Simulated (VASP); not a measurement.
# GaNi (Pm-3m) in VASP: a series of runs

Runs on GaNi. Level: PBEsol. Tasks: relaxation of cell and atoms.

Everything below comes from runs of VASP 6.6.1. Logs are shortened: lines on timing, memory, paths and dates and some standing lists are left out, and cuts for length are marked.

## (1) The cell of the first run

The structure is cubic, space group Pm-3m (No. 221). The conventional cell has a = 2.900 Å, b = 2.900 Å, c = 2.900 Å, α = 90.00°, β = 90.00°, γ = 90.00°. Within 3.3 Å of Ga (site symmetry m-3m) lie 8 Ni at 2.51 Å and 6 Ga at 2.90 Å. Within 3.3 Å of Ni (site symmetry m-3m) lie 8 Ga at 2.51 Å and 6 Ni at 2.90 Å.

## (2) Relaxation of cell and atoms, PBEsol, target pressure -3 GPa, at which the enthalpy is minimised

File INCAR:

```
ALGO = Normal ; EDIFF = 1E-6
EDIFFG = -0.008 ; ENCUT = 600
GGA = PS ; IBRION = 2
ISIF = 3 ; ISMEAR = 0
LASPH = True ; LCHARG = False
LREAL = False ; LWAVE = False
NELM = 100 ; NSW = 70
PREC = Accurate ; PSTRESS = -30.0
SIGMA = 0.1
```

File KPOINTS:

```
k-points
0
Gamma
  14 14 14
```

File POSCAR:

```
GaNi
1.0
    2.9002386663      0.0000000000      0.0000000000
    0.0000000000      2.9002386663      0.0000000000
    0.0000000000      0.0000000000      2.9002386663
Ga Ni
1 1
Direct
    0.0000000000      0.0000000000      0.0000000000
    0.5000000000      0.5000000000      0.5000000000
```

Potentials or basis: VASP PAW PBE potentials, release 64 (Ga_d, Ni).

Started as:

```
$ cat potpaw_PBE.64/Ga_d/POTCAR potpaw_PBE.64/Ni/POTCAR > POTCAR
$ mpirun -np 1 vasp_std > vasp.out
```

OUTCAR:

```text
EDIFF = 1E-6
   EDIFFG = -0.008
   ENCUT = 600
   GGA = PS
   IBRION = 2
   ISIF = 3
   ISMEAR = 0
   LASPH = True
   LREAL = False
   NELM = 100
   NSW = 70
   PREC = Accurate
   PSTRESS = -30.0

 ion  position               nearest neighbor table
   1  0.000  0.000  0.000-   2 2.51   2 2.51   2 2.51   2 2.51   2 2.51   2 2.51   2 2.51   2 2.51

   2  0.500  0.500  0.500-   1 2.51   1 2.51   1 2.51   1 2.51   1 2.51   1 2.51   1 2.51   1 2.51

  LATTYP: Found a simple cubic cell.
 ALAT       =     2.9002386663

  Lattice vectors:

 A1 = (   2.9002386663,   0.0000000000,   0.0000000000)
 A2 = (   0.0000000000,   2.9002386663,   0.0000000000)
 A3 = (   0.0000000000,   0.0000000000,   2.9002386663)

Analysis of symmetry for initial positions (statically):
=====================================================================
 Subroutine PRICEL returns:
 Original cell was already a primitive cell.

 Routine SETGRP: Setting up the symmetry group for a
 simple cubic supercell.

 Subroutine GETGRP returns: Found 48 space group operations
 (whereof 48 operations were pure point group operations)
 out of a pool of 48 trial point group operations.

The static configuration has the point symmetry O_h .

Analysis of symmetry for dynamics (positions and initial velocities):
=====================================================================
 Subroutine PRICEL returns:
 Original cell was already a primitive cell.

 Routine SETGRP: Setting up the symmetry group for a
 simple cubic supercell.

 Subroutine GETGRP returns: Found 48 space group operations
 (whereof 48 operations were pure point group operations)
 out of a pool of 48 trial point group operations.

The dynamic configuration has the point symmetry O_h .

 Subroutine INISYM returns: Found 48 space group operations
 (whereof 48 operations are pure point group operations),
 and found     1 'primitive' translations

----------------------------------------------------------------------------------------

                                     Primitive cell

  volume of cell :      24.3950

  direct lattice vectors                    reciprocal lattice vectors
     2.900238666  0.000000000  0.000000000     0.344799210  0.000000000  0.000000000
     0.000000000  2.900238666  0.000000000     0.000000000  0.344799210  0.000000000
     0.000000000  0.000000000  2.900238666     0.000000000  0.000000000  0.344799210

  length of vectors
     2.900238666  2.900238666  2.900238666     0.344799210  0.344799210  0.344799210

  position of ions in fractional coordinates (direct lattice)
     0.000000000  0.000000000  0.000000000
     0.500000000  0.500000000  0.500000000

  ion indices of the primitive-cell ions
   primitive index   ion index
                 1           1
                 2           2

----------------------------------------------------------------------------------------

 KPOINTS: k-points

Automatic generation of k-mesh.
 Grid dimensions read from file:
 generate k-points for:   14   14   14

 Generating k-lattice:

  Cartesian coordinates                     Fractional coordinates (reciprocal lattice)
     0.024628515  0.000000000  0.000000000     0.071428571  0.000000000  0.000000000
     0.000000000  0.024628515  0.000000000     0.000000000  0.071428571  0.000000000
     0.000000000  0.000000000  0.024628515     0.000000000  0.000000000  0.071428571

  Length of vectors
     0.024628515  0.024628515  0.024628515

  Shift w.r.t. Gamma in fractional coordinates (k-lattice)
     0.000000000  0.000000000  0.000000000

 Subroutine IBZKPT returns following result:
 ===========================================

 Found    120 irreducible k-points:

 Following reciprocal coordinates:
            Coordinates               Weight
  0.000000  0.000000  0.000000      1.000000
  0.071429  0.000000  0.000000      6.000000
  0.142857  0.000000  0.000000      6.000000
  0.214286  0.000000  0.000000      6.000000
  0.285714  0.000000  0.000000      6.000000
  0.357143  0.000000  0.000000      6.000000
[... 16 lines left out ...]
  0.285714  0.214286  0.000000     24.000000
  0.357143  0.214286  0.000000     24.000000
 [... further k-points ...]
   k-points           NKPTS =    120   k-points in BZ     NKDIM =    120   number of bands    NBANDS=     15
   number of dos      NEDOS =    301   number of ions     NIONS =      2
   total plane-waves  NPLWV =  13824
   dimension x,y,z NGX =    24 NGY =   24 NGZ =   24
   dimension x,y,z NGXF=    48 NGYF=   48 NGZF=   48
   ions per type =               1   1
   NGX,Y,Z   is equivalent  to a cutoff of  13.76, 13.76, 13.76 a.u.
   NGXF,Y,Z  is equivalent  to a cutoff of  27.51, 27.51, 27.51 a.u.
 SYSTEM =  unknown system
   PREC   = accura    normal or accurate (medium, high low for compatibility)
   ISTART =      0    job   : 0-new  1-cont  2-samecut
   ICHARG =      2    charge: 1-file 2-atom 10-const
   ISPIN  =      1    spin polarized calculation?
   LNONCOLLINEAR =      F non collinear calculations
   LSORBIT =      F    spin-orbit coupling
   LASPH  =      T    aspherical Exc in radial PAW
   ENCUT  =  600.0 eV  44.10 Ry    6.64 a.u.   5.79  5.79  5.79*2*pi/ulx,y,z
   NELM   =    100;   NELMIN=  2; NELMDL= -5     # of ELM steps
   EDIFF  = 0.1E-05   stopping-criterion for ELM
   LREAL  =      F    real-space projection
   EDIFFG = -.8E-02   stopping-criterion for IOM
   NSW    =     70    number of steps for IOM
   IBRION =      2    ionic relax: 0-MD 1-quasi-New 2-CG
   NFREE  =      1    steps in history (QN), initial steepest desc. (CG)
   ISIF   =      3    stress and relaxation
   ISYM   =      2    0-nonsym 1-usesym 2-fastsym
   POTIM  = 0.5000    time-step for ionic-motion
   TEBEG  =    0.0;   TEEND  =   0.0 temperature during run
   PSTRESS=  -30.0 pullay stress
   NELECT =      23.0000    total number of electrons
   NUPDOWN=      -1.0000    fix difference up-down
   EMIN   =  10.00;   EMAX   =-10.00  energy-range for DOS
   EFERMI =   0.00;   METHOD = LEGACY
   ISMEAR =     0;   SIGMA  =   0.10  broadening in eV -4-tet -1-fermi 0-gaus
   EFERMI_NEDOS =   21; number of points for ismear=-14 and -15
   IALGO  =     38    algorithm
   IMIX   =      4    mixing-type and parameters
     AMIX     =   0.40;   BMIX     =  1.00
     AMIX_MAG =   1.60;   BMIX_MAG =  1.00
  volume/ion in A,a.u.               =      12.20        82.31
  Fermi-wavevector in a.u.,A,eV,Ry     =   1.605278  3.033536 35.061110  2.576919
  Thomas-Fermi vector in A             =   2.701650
   LORBIT       =      0    0 simple, 1 ext, 2 COOP (PROOUT), +10 PAW based schemes
   GGA     = PS    functional components
   LHFCALC =     F    Hartree Fock is set to
   AEXX    =    0.0000 exact exchange contribution
   IVDW    =     0    specifies the selected vdW correction
   LEPSILON=     F    determine dielectric tensor
   LRPA    =     F    only Hartree local field effects (RPA)
 conjugate gradient relaxation of ions
 non-spin polarized calculation
 Gauss-broadening in eV      SIGMA  =   0.10
  energy-cutoff  :      600.00
  volume of cell :       24.40
 maximum number of plane-waves:       840
 NGX is ok and might be reduce to    24
   NGX = 11   NGY = 11   NGZ = 11

--------------------------------------- Ionic step        1  -------------------------------------------

 number of electron      23.0000022 magnetization

 Free energy of the ion-electron system (eV)
  ---------------------------------------------------
  ext. energy  EPLUGINS =         0.00000000
  ---------------------------------------------------
  free energy    TOTEN  =       -10.32174608 eV

  energy without entropy =      -10.31716438  energy(sigma->0) =      -10.31945523

------------------------ aborting loop because EDIFF is reached ----------------------------------------

  FORCE on cell =-STRESS in cart. coord.  units (eV):
  Direction    XX          YY          ZZ          XY          YZ          ZX
  --------------------------------------------------------------------------------------
  -------------------------------------------------------------------------------------
  Total       -0.6785931     -0.6785931     -0.6785931     -0.0000000      0.0000000     -0.0000000
  in kB      -44.5675579    -44.5675579    -44.5675579     -0.0000000      0.0000000     -0.0000000
  external PRESSURE =     -14.5675579 kB  Pullay stress =     -30.0000000 kB

 VOLUME and BASIS-vectors are now :
 -----------------------------------------------------------------------------
  energy-cutoff  :      600.00
  volume of cell :       24.40
      direct lattice vectors                 reciprocal lattice vectors
     2.900238666  0.000000000  0.000000000     0.344799210  0.000000000  0.000000000
     0.000000000  2.900238666  0.000000000     0.000000000  0.344799210  0.000000000
     0.000000000  0.000000000  2.900238666     0.000000000  0.000000000  0.344799210
[... 46 lines left out ...]
  FREE ENERGIE OF THE ION-ELECTRON SYSTEM (eV)
  ---------------------------------------------------
  free  energy   TOTEN  =       -10.3295882110 eV

  energy  without entropy=      -10.3251378463  energy(sigma->0) =      -10.32736303

  enthalpy is  TOTEN    =       -10.7790806057 eV   P V=       -0.4494923947

--------------------------------------- Ionic step        3  -------------------------------------------

 number of electron      23.0000030 magnetization

 Free energy of the ion-electron system (eV)
  ---------------------------------------------------
  ext. energy  EPLUGINS =         0.00000000
  ---------------------------------------------------
  free energy    TOTEN  =       -10.32717407 eV

  energy without entropy =      -10.32267082  energy(sigma->0) =      -10.32492244

 E-fermi :   9.2562     XC(G=0): -13.2116

 val. band max:        9.2013286471   @ k =   0.4286   0.4286   0.2143
 cond. band min:       9.2602985236   @ k =   0.4286   0.4286   0.3571
 fundamental gap:      0.0589698765
 Fermi energy:         9.2561926158

 k-point     1 :       0.0000    0.0000    0.0000
  band No.  band energies     occupation
      1      -5.9751      2.00000
      2      -5.9751      2.00000
      3      -5.6410      2.00000
      4      -5.6410      2.00000
      5      -5.6410      2.00000
      6      -2.9363      2.00000
      7       6.3611      2.00000
      8       6.3611      2.00000
      9       7.8401      2.00000
     10       7.8401      2.00000
     11       7.8401      2.00000
     12      14.1456      0.00000
     13      14.1456      0.00000
     14      14.1456      0.00000
     15      19.8077      0.00000
[... 397 lines left out ...]
 k-point    24 :       0.3571    0.2143    0.0000
  band No.  band energies     occupation
      1      -5.8809      2.00000
      2      -5.8048      2.00000
      3      -5.7229      2.00000
      4      -5.6998      2.00000
      5      -5.6718      2.00000
      6       0.1926      2.00000
      7       4.8409      2.00000
      8       6.5145      2.00000
      9       6.9795      2.00000
     10       7.2612      2.00000
     11       7.6639      2.00000
     12       9.0286      1.99871
     13      12.8417      0.00000
     14      18.0790      0.00000
     15      18.2699      0.00000

 [... further k-points ...]

------------------------ aborting loop because EDIFF is reached ----------------------------------------

  FORCE on cell =-STRESS in cart. coord.  units (eV):
  Direction    XX          YY          ZZ          XY          YZ          ZX
  --------------------------------------------------------------------------------------
  -------------------------------------------------------------------------------------
  Total       -0.4438836     -0.4438836     -0.4438836      0.0000000     -0.0000000      0.0000000
  in kB      -29.4326827    -29.4326827    -29.4326827      0.0000000     -0.0000000      0.0000000
  external PRESSURE =       0.5673173 kB  Pullay stress =     -30.0000000 kB

 VOLUME and BASIS-vectors are now :
 -----------------------------------------------------------------------------
  energy-cutoff  :      600.00
  volume of cell :       24.16
      direct lattice vectors                 reciprocal lattice vectors
     2.891012261 -0.000000000 -0.000000000     0.345899605  0.000000000 -0.000000000
    -0.000000000  2.891012261 -0.000000000     0.000000000  0.345899605 -0.000000000
     0.000000000  0.000000000  2.891012261     0.000000000  0.000000000  0.345899605

 POSITION                                       TOTAL-FORCE (eV/Angst)
 -----------------------------------------------------------------------------------
      0.00000      0.00000      0.00000         0.000000     -0.000000      0.000000
      1.44551      1.44551      1.44551        -0.000000      0.000000      0.000000
 -----------------------------------------------------------------------------------
    total drift:                                0.000000      0.000000     -0.000000

  FREE ENERGIE OF THE ION-ELECTRON SYSTEM (eV)
  ---------------------------------------------------
  free  energy   TOTEN  =       -10.3271740681 eV

  energy  without entropy=      -10.3226708193  energy(sigma->0) =      -10.32492244

  enthalpy is  TOTEN    =       -10.7796135258 eV   P V=       -0.4524394577

 reached required accuracy - stopping structural energy minimisation
```

It took 2.3 min on 1 thread of Oxide Virtual Turin-like, shared host; peak memory 0.16 GiB.

What came out:

| Item | Value |
| --- | --- |
| Free energy | -10.3272 eV |
| Relaxed volume | 12.08 Å³/atom |
| Relaxed cell | a = 2.891 Å, b = 2.891 Å, c = 2.891 Å, α = 90.00°, β = 90.00°, γ = 90.00° |
| Space group after relaxing (to 0.1 Å) | Pm-3m (No. 221) |
| Energy change on relaxing (the run minimises the enthalpy) | -2.7 meV/atom |
| Ionic steps | 3 |
| Pressure after relaxing | -2.9 GPa |
| Band gap on the k mesh | zero (an odd number of electrons rules out a gap without spin polarisation) |

Step by step:
| step | energy change (eV) | largest force (eV/Å) | pressure (GPa) | volume (Å³) |
| --- | --- | --- | --- | --- |
| 1 | 0.0000 | 0.0000 | -4.46 | 24.40 |
| 2 | -0.0078 | 0.0000 | -1.91 | 24.01 |
| 3 | -0.0054 | 0.0000 | -2.94 | 24.16 |

Final structure:
```
CELL_PARAMETERS angstrom
2.89101 0.00000 0.00000
0.00000 2.89101 0.00000
0.00000 0.00000 2.89101
ATOMIC_POSITIONS crystal
Ga 0.00000 0.00000 0.00000
Ni 0.50000 0.50000 0.50000
```

Levels at points of the mesh, in eV from the Fermi level:
```csv
k point,band 8,band 9,band 10,band 11,band 12,band 13,band 14,band 15
"(0.00, 0.00, 0.00)",-2.90,-1.42,-1.42,-1.42,4.89,4.89,4.89,10.55
"(0.50, 0.00, 0.00)",-2.71,-2.25,-2.25,-1.41,-0.64,10.13,10.13,11.57
"(0.50, 0.50, 0.00)",-3.31,-2.85,-1.82,-1.82,-0.96,1.43,2.29,11.34
"(0.50, 0.50, 0.50)",-4.25,-0.93,-0.93,0.47,3.46,3.46,3.46,4.05
```

Caveat: the cell is relaxed towards a set pressure, so the run minimises the enthalpy, not the energy; the PAW data sets were made with another functional, which shifts forces and pressure a little. Spin polarisation is off, so any magnetic state and its effect on volume and gap are missing.

## (3) Relaxation of cell and atoms, PBEsol, target pressure 60 GPa, at which the enthalpy is minimised

This run uses another cell than the first one, of 9.65 Å³/atom.

File INCAR:

```
ALGO     = Fast           # electronic algorithm
EDIFF    = 1E-6           # SCF threshold, eV
EDIFFG   = -0.008         # ionic threshold
ENCUT    = 600            # plane-wave cutoff, eV
GGA      = PS             # functional
IBRION   = 2              # ionic algorithm
ISIF     = 3              # what is computed and relaxed
ISMEAR   = 0              # smearing method
LASPH    = True           # aspherical terms in the spheres
LCHARG   = False          # write CHGCAR
LREAL    = False          # projectors in reciprocal space
LWAVE    = False          # write WAVECAR
NELM     = 80             # most SCF steps
NSW      = 70             # ionic steps
PREC     = Accurate       # precision mode
PSTRESS  = 600.0        
SIGMA    = 0.1            # smearing width, eV
```

File KPOINTS:

```
k-points
0
Gamma
  16 16 16
```

File POSCAR:

```
GaNi
1.0
    2.6822754103      0.0000000000      0.0000000000
    0.0000000000      2.6822754103      0.0000000000
    0.0000000000      0.0000000000      2.6822754103
Ga Ni
1 1
Direct
    0.0000000000      0.0000000000      0.0000000000
    0.5000000000      0.5000000000      0.5000000000
```

Potentials or basis: VASP PAW PBE potentials, release 64 (Ga_d, Ni).

Started as:

```
$ cat potpaw_PBE.64/Ga_d/POTCAR potpaw_PBE.64/Ni/POTCAR > POTCAR
$ mpirun -np 1 vasp_std > vasp.out
```

Wall time 2 min (1 thread of Oxide Virtual Turin-like, shared host); peak memory 0.16 GiB.

The run converged. Its results:

```yaml
Free_energy: -9.6503 eV
Pressure_after_relaxing: 59.9 GPa
Band_gap_on_the_k_mesh: zero (an odd number of electrons rules out a gap without spin polarisation)
```

Final structure:
```xyz
2
Lattice="2.6823 0.0000 0.0000 0.0000 2.6823 0.0000 0.0000 0.0000 2.6823" Properties=species:S:1:pos:R:3 pbc="T T T"
Ga    0.0000    0.0000    0.0000
Ni    1.3411    1.3411    1.3411
```

Levels at points of the mesh, in eV from the Fermi level:
| k point | band 8 | band 9 | band 10 | band 11 | band 12 | band 13 | band 14 | band 15 |
| --- | --- | --- | --- | --- | --- | --- | --- | --- |
| (0.00, 0.00, 0.00) | -3.98 | -1.91 | -1.91 | -1.91 | 5.58 | 5.58 | 5.58 | 11.97 |
| (0.50, 0.00, 0.00) | -3.82 | -3.10 | -3.10 | -1.93 | -0.82 | 12.27 | 12.27 | 12.63 |
| (0.50, 0.50, 0.00) | -4.33 | -3.77 | -2.44 | -2.44 | -1.29 | 2.44 | 3.12 | 13.68 |
| (0.50, 0.50, 0.50) | -5.73 | -1.25 | -1.25 | 1.97 | 3.74 | 3.74 | 3.74 | 4.91 |

Caveat: the relaxation stopped at its first step, so nothing moved; the cell is relaxed towards a set pressure, so the run minimises the enthalpy, not the energy; the PAW data sets were made with another functional, which shifts forces and pressure a little. Spin polarisation is off, so any magnetic state and its effect on volume and gap are missing.

The gap in the log of VASP goes by the Fermi energy; the results here count the filled bands.